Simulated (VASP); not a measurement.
# Moments of CaFe2As2 against U

Aim: follow the moments of CaFe2As2 as U grows. The starting structure is a computed structure from the Materials Project. The reference starts from antiferromagnetic moments, in one pattern that fits into this cell.

Calculated with VASP 6.6.1; Kohn-Sham DFT with plane waves and PAW; PBEsol, PBEsol+U (Fe d 1 eV), PBEsol+U (Fe d 2 eV) and PBEsol+U (Fe d 4 eV).

### Step 1. Set-up

It takes space group Fmmm (No. 69, orthorhombic). Conventional cell: a = 5.488 Å, b = 5.495 Å, c = 11.802 Å, α = 90.00°, β = 90.00°, γ = 90.00°. Nearest to As lie 4 Fe at 2.45 Å and 1 As at 2.92 Å and 4 Ca at 3.11 Å. Nearest to Fe lie 4 As at 2.45 Å. Nearest to Ca lie 8 As at 3.11 Å. Farther neighbours are not listed.

Coordinates:

```cif
data_structure
_symmetry_space_group_name_H-M 'Fmmm'
_symmetry_Int_Tables_number 69
_cell_length_a 5.4880
_cell_length_b 5.4952
_cell_length_c 11.8024
_cell_angle_alpha 90.000
_cell_angle_beta 90.000
_cell_angle_gamma 90.000
_cell_volume 355.93
loop_
_atom_site_label
_atom_site_type_symbol
_atom_site_symmetry_multiplicity
_atom_site_Wyckoff_symbol
_atom_site_fract_x
_atom_site_fract_y
_atom_site_fract_z
_atom_site_occupancy
As1 As 8 i 0.00000 0.00000 0.12376 1
Fe1 Fe 8 f 0.75000 0.25000 0.25000 1
Ca1 Ca 4 b 0.50000 0.00000 0.00000 1
```

### Step 2. Run with PBEsol

PBEsol restores the gradient expansion of exchange and is tuned for the cells of solids.

INCAR

```
SYSTEM = CaFe2As2
PREC = Accurate
ENCUT = 400
EDIFF = 1E-06
NELM = 150
ISMEAR = 1
SIGMA = 0.15
LREAL = .FALSE.
ALGO = Normal
GGA = PS
NBANDS = 26
ISPIN = 2
MAGMOM = 0 0 3 -3 0
LMAXMIX = 4
LORBIT = 11
LWAVE = .FALSE.
LCHARG = .FALSE.
KPAR = 4
```

POSCAR

```
CaFe2As2
1.0
    0.0000000000      2.7476037344      5.9011939204
    2.7440008356      0.0000000000      5.9011939204
    2.7440008356      2.7476037344      0.0000000000
As Fe Ca
2 2 1
Direct
    0.1237645000      0.1237645000      0.8762355000
    0.8762355000      0.8762355000      0.1237645000
    0.7500000000      0.7500000000      0.7500000000
    0.2500000000      0.2500000000      0.2500000000
    0.5000000000      0.5000000000      0.5000000000
```

KPOINTS

```
Automatic mesh
0
Gamma
8 8 8
0 0 0
```

The projector-augmented-wave data sets are As, Fe and Ca_sv (PBE family, release 64).

Command:

```console
$ mpirun -np 4 vasp_std
```

What it wrote:

```text
[banner, memory and clock lines left out]
running    4 mpi-ranks, on    1 nodes
 distrk:  each k-point on    1 cores,    4 groups
 distr:  one band on    1 cores,    1 groups

 POSCAR found type information on POSCAR AsFeCa
 POSCAR found :  3 types and       5 ions
|                                                                             |
|               ----> ADVICE to this user running VASP <----                  |
|                                                                             |
|     You enforced a specific xc type in the INCAR file but a different       |
|     [... a line on the potential file left out ...]
|     I HOPE YOU KNOW WHAT YOU ARE DOING!                                     |
|                                                                             |

 LDA part: xc-table for (Slater+PW92), standard interpolation
 POSCAR, INCAR and KPOINTS ok, starting setup
 FFT: planning ... GRIDC
 FFT: planning ... GRID_SOFT
 FFT: planning ... GRID
 WAVECAR not read
 entering main loop
       N       E                     dE             d eps       ncg     rms          rms(c)
DAV:   1     0.247309370861E+03    0.24731E+03   -0.13548E+04  9880   0.115E+03
DAV:   2    -0.165229197488E+02   -0.26383E+03   -0.25474E+03  9884   0.329E+02
DAV:   3    -0.355232129351E+02   -0.19000E+02   -0.18370E+02 16176   0.888E+01
DAV:   4    -0.364348407319E+02   -0.91163E+00   -0.90067E+00 14784   0.176E+01
DAV:   5    -0.364905549260E+02   -0.55714E-01   -0.55641E-01 16968   0.352E+00    0.203E+01
DAV:   6    -0.524412879206E+02   -0.15951E+02   -0.13513E+02 14360   0.134E+02    0.523E+01
DAV:   7    -0.323896883007E+02    0.20052E+02   -0.56297E+01 13248   0.982E+01    0.543E+00
DAV:   8    -0.325129388118E+02   -0.12325E+00   -0.63455E+00 15622   0.152E+01    0.265E+00
DAV:   9    -0.324130355044E+02    0.99903E-01   -0.63641E-01 16596   0.703E+00    0.118E+00
DAV:  10    -0.324177021498E+02   -0.46666E-02   -0.62506E-02 13630   0.166E+00    0.477E-01
DAV:  11    -0.324184074700E+02   -0.70532E-03   -0.94440E-03 16326   0.890E-01    0.574E-01
DAV:  12    -0.324174889957E+02    0.91847E-03   -0.43674E-03 15968   0.843E-01    0.102E-01
DAV:  13    -0.324175145869E+02   -0.25591E-04   -0.11381E-03 12614   0.222E-01    0.578E-02
DAV:  14    -0.324175048230E+02    0.97639E-05   -0.79727E-05 15904   0.675E-02    0.283E-02
DAV:  15    -0.324175052316E+02   -0.40860E-06   -0.26528E-05 16240   0.472E-02    0.988E-03
DAV:  16    -0.324175054285E+02   -0.19689E-06   -0.49769E-06 12526   0.192E-02
   1 F= -.32417505E+02 E0= -.32414370E+02  d E =-.940666E-02  mag=    -0.0000
```

It took 2.8 min on 4 MPI ranks of AMD EPYC 7R43, shared host; peak memory 1.6 GiB.

The logs omit lines about the potential files and the build; timing stands in the text.

Parts of OUTCAR (step 2):

```text
ion  position               nearest neighbor table
   1  0.124  0.124  0.876-   4 2.45   4 2.45   3 2.45   3 2.45
   2  0.876  0.876  0.124-   3 2.45   3 2.45   4 2.45   4 2.45
   3  0.750  0.750  0.750-   2 2.45   2 2.45   1 2.45   1 2.45   4 2.74   4 2.74   4 2.75   4 2.75

  LATTYP: Found a face centered orthorhombic cell.
 ALAT       =     5.4880016712
 B/A-ratio  =     1.0013130094
 C/A-ratio  =     2.1505802199

 Subroutine GETGRP returns: Found  8 space group operations
 (whereof  8 operations were pure point group operations)

The static configuration has the point symmetry D_2h.

 Found     95 irreducible k-points:

   k-points           NKPTS =     95   k-points in BZ     NKDIM =     95   number of bands    NBANDS=     26

   dimension x,y,z NGX =    42 NGY =   42 NGZ =   28
   dimension x,y,z NGXF=    84 NGYF=   84 NGZF=   56

   ENCUT  =  400.0 eV  29.40 Ry    5.42 a.u.  10.62 10.61  6.33*2*pi/ulx,y,z

   NELECT =      36.0000    total number of electrons

 k-points in reciprocal lattice and weights: Automatic mesh
   0.00000000  0.00000000  0.00000000       0.002
   0.12500000 -0.00000000  0.00000000       0.016
   0.25000000 -0.00000000  0.00000000       0.016
   0.37500000 -0.00000000 -0.00000000       0.016
   0.50000000 -0.00000000  0.00000000       0.008
   0.12500000  0.12500000  0.00000000       0.004
   0.25000000  0.12500000  0.00000000       0.016
   0.37500000  0.12500000 -0.00000000       0.016
   0.50000000  0.12500000 -0.00000000       0.016
[...]
-0.12500000  0.37500000  0.50000000       0.004
   0.00000000  0.50000000  0.50000000       0.002

 average (electrostatic) potential at core
       1 -49.0849       2 -49.0849       3 -43.6889       4 -43.6889       5 -44.5482

 E-fermi :   5.3516

 spin component 1
 k-point     1 :       0.0000    0.0000    0.0000
  band No.  band energies     occupation
    ...
     14       3.3577      1.00000
     15       4.9578      1.00065
     16       5.0327      1.00521
     17       5.0337      1.00533
     18       5.2458      0.96182
     19       5.9501     -0.00000
     20       6.0574     -0.00000
     21       6.9787     -0.00000
     22       6.9791     -0.00000
     23       7.4527     -0.00000
    ...

 k-point     2 :       0.1250   -0.0000    0.0000
  band No.  band energies     occupation
    ...
     14       3.4129      1.00000
     15       4.5920      1.00000
     16       4.9504      1.00051
     17       4.9960      1.00202
     18       5.2661      0.90607
     19       5.7911     -0.00014
     20       6.0953     -0.00000
     21       6.7889     -0.00000
     22       6.9955     -0.00000
     23       8.1170     -0.00000
    ...

 k-point     3 :       0.2500   -0.0000    0.0000
  band No.  band energies     occupation
    ...
     14       3.4153      1.00000
     15       4.1571      1.00000
     16       4.7240      1.00000
     17       4.8269      1.00000
     18       5.2724      0.88539
     19       5.5754     -0.02802
     20       6.1322     -0.00000
     21       6.6266     -0.00000
     22       7.4408     -0.00000
     23       7.7676     -0.00000
    ...

 k-point     4 :       0.3750   -0.0000   -0.0000
  band No.  band energies     occupation
    ...
     14       3.5748      1.00000
     15       3.8942      1.00000
     16       4.4250      1.00000
     17       4.5802      1.00000
     18       5.2262      0.99882
     19       5.5916     -0.02307
     20       5.9543     -0.00000
     21       6.8596     -0.00000
     22       6.9830     -0.00000
     23       8.2195     -0.00000
    ...

 k-point     5 :       0.5000   -0.0000    0.0000
  band No.  band energies     occupation
    ...
     14       3.6695      1.00000
     15       3.7498      1.00000
     16       4.2237      1.00000
     17       4.4820      1.00000
     18       5.2086      1.01958
     19       5.7433     -0.00070
     20       5.8622     -0.00001
     21       6.3501     -0.00000
     22       7.3296     -0.00000
     23       8.2197     -0.00000
    ...

 k-point     6 :       0.1250    0.1250    0.0000
  band No.  band energies     occupation
    ...
     14       3.3683      1.00000
     15       4.8533      1.00001
     16       5.0476      1.00732
     17       5.0488      1.00752
     18       5.2386      0.97711
     19       6.0577     -0.00000
     20       6.0864     -0.00000
     21       7.0469     -0.00000
     22       7.0477     -0.00000
     23       7.3648     -0.00000
    ...

  Total       -3.2821967     -3.3612913     -5.3046714     -0.0000000      0.0000000      0.0000000
  in kB      -59.0972087    -60.5213367    -95.5126397     -0.0000000      0.0000000      0.0000000
  external PRESSURE =     -71.7103950 kB  Pullay stress =       0.0000000 kB

  energy-cutoff  :      400.00
  volume of cell :       88.98
      direct lattice vectors                 reciprocal lattice vectors
     0.000000000  2.747603734  5.901193920    -0.182215688  0.181976751  0.084728617
     2.744000836  0.000000000  5.901193920     0.182215688 -0.181976751  0.084728617
     2.744000836  2.747603734  0.000000000     0.182215688  0.181976751 -0.084728617

 POSITION                                       TOTAL-FORCE (eV/Angst)
 -----------------------------------------------------------------------------------
      2.74400      2.74760      1.46072         0.000000     -0.000000      1.901205
      2.74400      2.74760     10.34167         0.000000     -0.000000     -1.901205
      4.11600      4.12141      8.85179        -0.000000     -0.000000      0.000000
      1.37200      1.37380      2.95060         0.000000      0.000000      0.000000
      2.74400      2.74760      5.90119         0.000000     -0.000000      0.000000
 -----------------------------------------------------------------------------------
    total drift:                               -0.000000     -0.000000      0.000000

  FREE ENERGIE OF THE ION-ELECTRON SYSTEM (eV)
  ---------------------------------------------------
  free  energy   TOTEN  =       -32.4175054285 eV

  energy  without entropy=      -32.4080987707  energy(sigma->0) =      -32.41436988

 total charge
# of ion       s       p       d       tot
------------------------------------------
    1        1.218   1.549   0.061   2.828
    2        1.218   1.549   0.061   2.828
    3        0.375   0.435   6.312   7.123
    4        0.375   0.435   6.312   7.123
    5        2.030   5.842   0.268   8.140
--------------------------------------------------
tot          5.217   9.811  13.014  28.041

 magnetization (x)
# of ion       s       p       d       tot
------------------------------------------
    1        0.000   0.000   0.000   0.000
    2        0.000   0.000   0.000   0.000
    3        0.026   0.038   1.963   2.027
    4       -0.026  -0.038  -1.963  -2.027
    5        0.000   0.000   0.000   0.000
--------------------------------------------------
tot          0.000   0.000   0.000   0.000

[... 1 further part left out ...]
```

Another run with the same input but another start ends lower by 18 meV an atom, with moments of up to 2.4 μB and 4.9 μB a cell; so the state that PBEsol gives here isn't the lowest.

The PAW data sets were made with PBE, which is usual practice but a small mismatch for other functionals. At this level the cell is under a tension of 7.2 GPa, so at these settings it is away from equilibrium.

PBEsol: the moments inside the Fe spheres have a mean size of 2.03 μB, and the cell carries 0.00 μB, with no gap.

### Step 3. Run with PBEsol+U (Fe d 1 eV)

The U is chosen by hand, not computed for this crystal, and pushes the named shell towards whole occupations. Against step 2 the input has LDAU = .TRUE., LDAUTYPE = 2, LDAUL = -1 2 -1, LDAUU = 0 1 0, LDAUJ = 0 0 0, LDAUPRINT = 1 and LASPH = .TRUE..

INCAR, as its differences from that of step 2:

```diff
@@ -13,2 +13,9 @@
 MAGMOM = 0 0 3 -3 0
+LDAU = .TRUE.
+LDAUTYPE = 2
+LDAUL = -1 2 -1
+LDAUU = 0 1 0
+LDAUJ = 0 0 0
+LDAUPRINT = 1
+LASPH = .TRUE.
 LMAXMIX = 4
```

POSCAR is that of step 2.

KPOINTS is that of step 2.

Command:

```console
$ mpirun -np 4 vasp_std
```

What it wrote:

```text
[banner, memory and clock lines left out]
running    4 mpi-ranks, on    1 nodes
[...]
[... a notice as in an earlier step ...]

 LDA part: xc-table for (Slater+PW92), standard interpolation
 POSCAR, INCAR and KPOINTS ok, starting setup
[...]
entering main loop
       N       E                     dE             d eps       ncg     rms          rms(c)
DAV:   1     0.249127748274E+03    0.24913E+03   -0.13568E+04  9880   0.115E+03
DAV:   2    -0.144877674528E+02   -0.26362E+03   -0.25474E+03  9882   0.328E+02
DAV:   3    -0.335801010666E+02   -0.19092E+02   -0.18500E+02 16080   0.900E+01
DAV:   4    -0.344817288229E+02   -0.90163E+00   -0.89135E+00 14720   0.176E+01
[...]
DAV:  19    -0.306050202683E+02    0.34298E-06   -0.12633E-05 14968   0.292E-02    0.747E-03
DAV:  20    -0.306050213060E+02   -0.10377E-05   -0.36714E-06  6584   0.139E-02    0.315E-03
DAV:  21    -0.306050209018E+02    0.40417E-06   -0.93748E-07  5954   0.969E-03
   1 F= -.30605021E+02 E0= -.30603413E+02  d E =-.482259E-02  mag=    -0.0000
```

The job ended after 3.4 min (4 MPI ranks; peak memory 1.6 GiB).

OUTCAR, selected parts (step 3):

```text
  Total       -2.0187174     -2.0994865     -2.9406033     -0.0000000      0.0000000      0.0000000
  in kB      -36.3477804    -37.8020585    -52.9466881     -0.0000000      0.0000000      0.0000000
  external PRESSURE =     -42.3655090 kB  Pullay stress =       0.0000000 kB

 POSITION                                       TOTAL-FORCE (eV/Angst)
 -----------------------------------------------------------------------------------
      2.74400      2.74760      1.46072         0.000000      0.000000      1.402812
      2.74400      2.74760     10.34167         0.000000      0.000000     -1.402812
      4.11600      4.12141      8.85179        -0.000000     -0.000000     -0.000000
      1.37200      1.37380      2.95060         0.000000      0.000000      0.000000
      2.74400      2.74760      5.90119         0.000000      0.000000      0.000000
 -----------------------------------------------------------------------------------
    total drift:                               -0.000000     -0.000000      0.000000

  FREE ENERGIE OF THE ION-ELECTRON SYSTEM (eV)
  ---------------------------------------------------
  free  energy   TOTEN  =       -30.6050209018 eV

  energy  without entropy=      -30.6001983116  energy(sigma->0) =      -30.60341337

 magnetization (x)
# of ion       s       p       d       tot
------------------------------------------
    1        0.000   0.000   0.000   0.000
    2        0.000   0.000   0.000   0.000
    3        0.033   0.048   2.427   2.508
    4       -0.033  -0.048  -2.427  -2.508
    5        0.000   0.000   0.000   0.000
--------------------------------------------------
tot          0.000   0.000   0.000   0.000

[... 2 parts as in an earlier step ...]

[... 1 further part left out ...]
[key lines of the parts left out:]
E-fermi :   5.4427
```

PBEsol+U (Fe d 1 eV): the moments inside the Fe spheres have a mean size of 2.51 μB, and the cell carries 0.00 μB, with no gap.

### Step 4. Run with PBEsol+U (Fe d 2 eV)

Against step 2 the input has LDAU = .TRUE., LDAUTYPE = 2, LDAUL = -1 2 -1, LDAUU = 0 2 0, LDAUJ = 0 0 0, LDAUPRINT = 1 and LASPH = .TRUE..

INCAR, as its differences from that of step 3:

```diff
@@ -16,3 +16,3 @@
 LDAUL = -1 2 -1
-LDAUU = 0 1 0
+LDAUU = 0 2 0
 LDAUJ = 0 0 0
```

POSCAR is that of step 3.

KPOINTS is that of step 3.

Command:

```console
$ mpirun -np 4 vasp_std
```

What it wrote:

```text
[... set-up lines as in an earlier step ...]
 entering main loop
       N       E                     dE             d eps       ncg     rms          rms(c)
DAV:   1     0.250778275421E+03    0.25078E+03   -0.13588E+04  9880   0.115E+03
DAV:   2    -0.125462501146E+02   -0.26332E+03   -0.25469E+03  9882   0.327E+02
DAV:   3    -0.317927544228E+02   -0.19247E+02   -0.18687E+02 16102   0.913E+01
DAV:   4    -0.326752462492E+02   -0.88249E+00   -0.87264E+00 14704   0.175E+01
[...]
DAV:  17    -0.290503840417E+02   -0.23502E-05   -0.71304E-06 13350   0.208E-02    0.708E-03
DAV:  18    -0.290503855735E+02   -0.15319E-05   -0.24645E-06  7592   0.125E-02    0.313E-03
DAV:  19    -0.290503858552E+02   -0.28166E-06   -0.11258E-06  6930   0.737E-03
   1 F= -.29050386E+02 E0= -.29050746E+02  d E =0.108048E-02  mag=    -0.0000
```

It took 3.1 min on 4 MPI ranks; peak memory 1.6 GiB.

(Continued in part 2 of 2.)

[Lines on the potential files, build, host, timing and source positions are cut from VASP's logs without a mark.]

[Logs are printed without paths, hosts, clocks, repeated set-up lines and the standing remarks that a program may print on its own settings, such as how far it seeks lower states.]

[Hosts, paths, dates, database ids (printed as entryN), source tags and the programs' standing remarks are cut or masked in the printed files.]
